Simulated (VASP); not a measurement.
Consider the following.

```xyz
2
Lattice="0.0000 2.6732 2.6732 2.6732 0.0000 2.6732 2.6732 2.6732 0.0000" Properties=species:S:1:pos:R:3 pbc="T T T"
Cu     0.0000     0.0000     0.0000
Cl     1.3366     1.3366     1.3366
```

All values below come from r2SCAN meta-GGA, VASP's PBE PAW potentials (set 64) (plane waves; VASP). Settings: 400 eV cut-off, 10×10×10 Γ-centred mesh, tetrahedra with Blöchl corrections, potentials Cu Cl.

**Question.** Give the energies of bands 2 to 11 at the high-symmetry points, in eV from the valence-band maximum.

**Answer.** 
| band | Γ | X | U | L | W |
|---|---|---|---|---|---|
| 2 | -5.36 | -7.06 | -6.72 | -7.12 | -6.48 |
| 3 | -5.35 | -5.49 | -6.07 | -5.33 | -6.24 |
| 4 | -5.35 | -5.49 | -5.42 | -5.33 | -5.57 |
| 5 | -1.59 | -1.74 | -1.85 | -1.51 | -1.81 |
| 6 | -1.59 | -1.45 | -1.51 | -1.51 | -1.69 |
| 7 | 0.00 | -1.38 | -1.42 | -1.46 | -1.39 |
| 8 | 0.00 | -1.19 | -1.09 | -0.61 | -1.20 |
| 9 | 0.00 | -1.19 | -0.95 | -0.61 | -0.84 |
| 10 | 0.96 | 3.65 | 4.51 | 3.36 | 5.32 |
| 11 | 7.19 | 4.90 | 5.66 | 7.32 | 5.90 |

The gap is direct, 0.96 eV, from the valence maximum at Γ to the conduction minimum at Γ.

Measured: gap 3.39 eV at 2 K (computed value off by -2.43 eV), as given by arXiv:1206.3780.

The compound is CuCl in the zinc blende structure. It was relaxed first.
